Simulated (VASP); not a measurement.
# Cd3Pt (I4/mmm) in VASP: single point with r2SCAN

Aim: the single point of Cd3Pt with r2SCAN.

Program: VASP 6.6.1. These are calculated values, not measurements. Logs are shortened: lines on timing, memory, paths and dates and some standing lists are left out, and cuts for length are marked.

## Step 1: The crystal as given

Symmetry: I4/mmm, No. 139, tetragonal system. Conventional cell: a = 4.152 Å, b = 4.152 Å, c = 8.631 Å, α = 90.00°, β = 90.00°, γ = 90.00°. Cd (site symmetry -4m2) is surrounded by 8 Cd at 2.94 to 2.99 Å and 4 Pt at 2.99 Å. Cd (site symmetry 4/mmm) has 4 Pt at 2.94 Å and 8 Cd at 2.99 Å as nearest neighbours. Pt (site symmetry 4/mmm) is surrounded by 12 Cd at 2.94 to 2.99 Å.

The cell comes from a database or a generator and needn't be the stable form of this composition.

## Step 2: Single point, r2SCAN

File POSCAR:

```
Cd3Pt
1.0
   -2.0760022900      2.0760022900      4.3156790800
    2.0760022900     -2.0760022900      4.3156790800
    2.0760022900      2.0760022900     -4.3156790800
Cd Pt
3 1
Direct
    0.7500000000      0.2500000000      0.5000000000
    0.2500000000      0.7500000000      0.5000000000
    0.5000000000      0.5000000000      0.0000000000
    0.0000000000      0.0000000000      0.0000000000
```

File INCAR.step1:

```
  PREC = Accurate
  ENCUT = 520
  ISMEAR = 0
  SIGMA = 0.1
  LREAL = F
  LASPH = T
  NELM = 100
  NBANDS = 31
  GGA = PE
  ALGO = Normal
  EDIFF = 1E-4
  LWAVE = T
  LCHARG = F
```

File INCAR.step2:

```
  PREC = Accurate
  ENCUT = 520
  EDIFF = 1E-7
  ISMEAR = 0
  SIGMA = 0.1
  LREAL = F
  LASPH = T
  NELM = 100
  ALGO = Normal
  ISIF = 2
  LWAVE = F
  LCHARG = F
  METAGGA = R2SCAN
  LMIXTAU = T
  NBANDS = 31
  ISTART = 1
```

File KPOINTS:

```
Automatic mesh
0
Gamma
  6 6 6
```

Potentials or basis: VASP PAW PBE potentials, release 64 (Cd, Pt).

On the command line:

```sh
cat potpaw_PBE.64/Cd/POTCAR potpaw_PBE.64/Pt/POTCAR > POTCAR
cp INCAR.step1 INCAR
mpirun -np 1 vasp_std > vasp.out
cp INCAR.step2 INCAR
mpirun -np 1 vasp_std > vasp.out
```

OUTCAR:

```text
PREC = Accurate
   ENCUT = 520
   EDIFF = 1E-7
   ISMEAR = 0
   LREAL = F
   LASPH = T
   NELM = 100
   ISIF = 2
   METAGGA = R2SCAN
   ISTART = 1

 ion  position               nearest neighbor table
   1  0.750  0.250  0.500-   2 2.94   2 2.94   2 2.94   2 2.94   4 2.99   3 2.99   4 2.99   4 2.99
                             3 2.99   3 2.99   4 2.99   3 2.99
   2  0.250  0.750  0.500-   1 2.94   1 2.94   1 2.94   1 2.94   4 2.99   3 2.99   4 2.99   3 2.99
                             4 2.99   4 2.99   3 2.99   3 2.99
   3  0.500  0.500  0.000-   4 2.94   4 2.94   4 2.94   4 2.94   2 2.99   1 2.99   2 2.99   1 2.99
                             2 2.99   2 2.99   1 2.99   1 2.99
   4  0.000  0.000  0.000-   3 2.94   3 2.94   3 2.94   3 2.94   2 2.99   1 2.99   2 2.99   2 2.99
                             1 2.99   1 2.99   2 2.99   1 2.99

  LATTYP: Found a body centered tetragonal cell.
 ALAT       =     4.1520045800
 C/A-ratio  =     2.0788411943

  Lattice vectors:

 A1 = (  -2.0760022900,   2.0760022900,   4.3156790800)
 A2 = (   2.0760022900,  -2.0760022900,   4.3156790800)
 A3 = (   2.0760022900,   2.0760022900,  -4.3156790800)

Analysis of symmetry for initial positions (statically):
=====================================================================
 Subroutine PRICEL returns:
 Original cell was already a primitive cell.

 Routine SETGRP: Setting up the symmetry group for a
 body centered tetragonal supercell.

 Subroutine GETGRP returns: Found 16 space group operations
 (whereof 16 operations were pure point group operations)
 out of a pool of 16 trial point group operations.

The static configuration has the point symmetry D_4h.

Analysis of symmetry for dynamics (positions and initial velocities):
=====================================================================
 Subroutine PRICEL returns:
 Original cell was already a primitive cell.

 Routine SETGRP: Setting up the symmetry group for a
 body centered tetragonal supercell.

 Subroutine GETGRP returns: Found 16 space group operations
 (whereof 16 operations were pure point group operations)
 out of a pool of 16 trial point group operations.

The dynamic configuration has the point symmetry D_4h.

 Subroutine INISYM returns: Found 16 space group operations
 (whereof 16 operations are pure point group operations),
 and found     1 'primitive' translations

----------------------------------------------------------------------------------------

                                     Primitive cell

  volume of cell :      74.3986

[... 95 lines left out ...]
   NSW    =      0    number of steps for IOM
   IBRION =     -1    ionic relax: 0-MD 1-quasi-New 2-CG
   NFREE  =      0    steps in history (QN), initial steepest desc. (CG)
   ISIF   =      2    stress and relaxation
   ISYM   =      2    0-nonsym 1-usesym 2-fastsym
   POTIM  = 0.5000    time-step for ionic-motion
   TEBEG  =    0.0;   TEEND  =   0.0 temperature during run
   PSTRESS=    0.0 pullay stress
   NELECT =      46.0000    total number of electrons
   NUPDOWN=      -1.0000    fix difference up-down
   EMIN   =  10.00;   EMAX   =-10.00  energy-range for DOS
   EFERMI =   0.00;   METHOD = LEGACY
   ISMEAR =     0;   SIGMA  =   0.10  broadening in eV -4-tet -1-fermi 0-gaus
   EFERMI_NEDOS =   21; number of points for ismear=-14 and -15
   IALGO  =     38    algorithm
   IMIX   =      4    mixing-type and parameters
     AMIX     =   0.40;   BMIX     =  1.00
     AMIX_MAG =   1.60;   BMIX_MAG =  1.00
  volume/ion in A,a.u.               =      18.60       125.52
  Fermi-wavevector in a.u.,A,eV,Ry     =   1.394673  2.635551 26.464880  1.945114
  Thomas-Fermi vector in A             =   2.518200
   LORBIT       =      0    0 simple, 1 ext, 2 COOP (PROOUT), +10 PAW based schemes
   METAGGA = R2SCAN    functional components
   LHFCALC =     F    Hartree Fock is set to
   AEXX    =    0.0000 exact exchange contribution
   IVDW    =     0    specifies the selected vdW correction
   LEPSILON=     F    determine dielectric tensor
   LRPA    =     F    only Hartree local field effects (RPA)
 non-spin polarized calculation
 Gauss-broadening in eV      SIGMA  =   0.10
  energy-cutoff  :      520.00
  volume of cell :       74.40
 maximum number of plane-waves:      2036
   NGX = 19   NGY = 19   NGZ = 19

 number of electron      45.9999993 magnetization

 Free energy of the ion-electron system (eV)
  ---------------------------------------------------
  ext. energy  EPLUGINS =         0.00000000
  ---------------------------------------------------
  free energy    TOTEN  =      -112.77975345 eV

  energy without entropy =     -112.77171636  energy(sigma->0) =     -112.77573490

 E-fermi :   4.5419     XC(G=0): -12.8216

 val. band max:        4.5280673576   @ k =  -0.3333   0.3333   0.0000
 cond. band min:       4.6888833022   @ k =   0.5000   0.5000   0.5000
 fundamental gap:      0.1608159446
 Fermi energy:         4.5419488045

 k-point     1 :       0.0000    0.0000    0.0000
  band No.  band energies     occupation
      1      -5.6404      2.00000
      2      -5.5047      2.00000
      3      -5.3689      2.00000
      4      -4.9532      2.00000
      5      -4.9077      2.00000
      6      -4.9077      2.00000
[... 805 lines left out ...]
     30      12.9688      0.00000
     31      13.8657      0.00000

 [... further k-points ...]

------------------------ aborting loop because EDIFF is reached ----------------------------------------

  FORCE on cell =-STRESS in cart. coord.  units (eV):
  Direction    XX          YY          ZZ          XY          YZ          ZX
  --------------------------------------------------------------------------------------
  -------------------------------------------------------------------------------------
  Total        0.1095526      0.1095526     -0.1163227      0.0000000     -0.0000000     -0.0000000
  in kB        2.3592202      2.3592202     -2.5050146      0.0000000     -0.0000000     -0.0000000
  external PRESSURE =       0.7378086 kB  Pullay stress =       0.0000000 kB

 VOLUME and BASIS-vectors are now :
 -----------------------------------------------------------------------------
  energy-cutoff  :      520.00
  volume of cell :       74.40
      direct lattice vectors                 reciprocal lattice vectors
    -2.076002290  2.076002290  4.315679080     0.000000000  0.240847519  0.115856622
     2.076002290 -2.076002290  4.315679080     0.240847519  0.000000000  0.115856622
     2.076002290  2.076002290 -4.315679080     0.240847519  0.240847519  0.000000000

 POSITION                                       TOTAL-FORCE (eV/Angst)
 -----------------------------------------------------------------------------------
      0.00000      2.07600      2.15784        -0.000000      0.000000      0.000000
      2.07600      0.00000      2.15784         0.000000     -0.000000     -0.000000
      0.00000      0.00000      4.31568         0.000000      0.000000      0.000000
      0.00000      0.00000      0.00000         0.000000      0.000000      0.000000
 -----------------------------------------------------------------------------------
    total drift:                               -0.000000     -0.000000      0.000000

  FREE ENERGIE OF THE ION-ELECTRON SYSTEM (eV)
  ---------------------------------------------------
  free  energy   TOTEN  =      -112.7797534483 eV

  energy  without entropy=     -112.7717163579  energy(sigma->0) =     -112.77573490
```

OUTCAR.step1:

```text
PREC = Accurate
   ENCUT = 520
   ISMEAR = 0
   LREAL = F
[... 1050 lines left out ...]
      0.00000      2.07600      2.15784         0.000000      0.000000     -0.000000
      2.07600      0.00000      2.15784        -0.000000     -0.000000     -0.000000
      0.00000      0.00000      4.31568        -0.000000      0.000000      0.000000
      0.00000      0.00000      0.00000        -0.000000      0.000000      0.000000
 -----------------------------------------------------------------------------------
    total drift:                               -0.000000     -0.000000      0.000000

  FREE ENERGIE OF THE ION-ELECTRON SYSTEM (eV)
  ---------------------------------------------------
  free  energy   TOTEN  =        -9.0879559567 eV

  energy  without entropy=       -9.0799073715  energy(sigma->0) =       -9.08393166
```

It took 6.2 min on 1 thread of Intel Xeon Platinum 8559C (Emerald Rapids), shared host; peak memory 0.29 GiB.

What came out:

```
Free energy            : -112.7798 eV
Pressure               : 0.1 GPa
Band gap on the k mesh : none (metal or under the smearing width)
```

Caveat: the PAW data sets were made with another functional, which shifts forces and pressure a little. Spin-orbit coupling is left out, which matters for the levels of Pt.
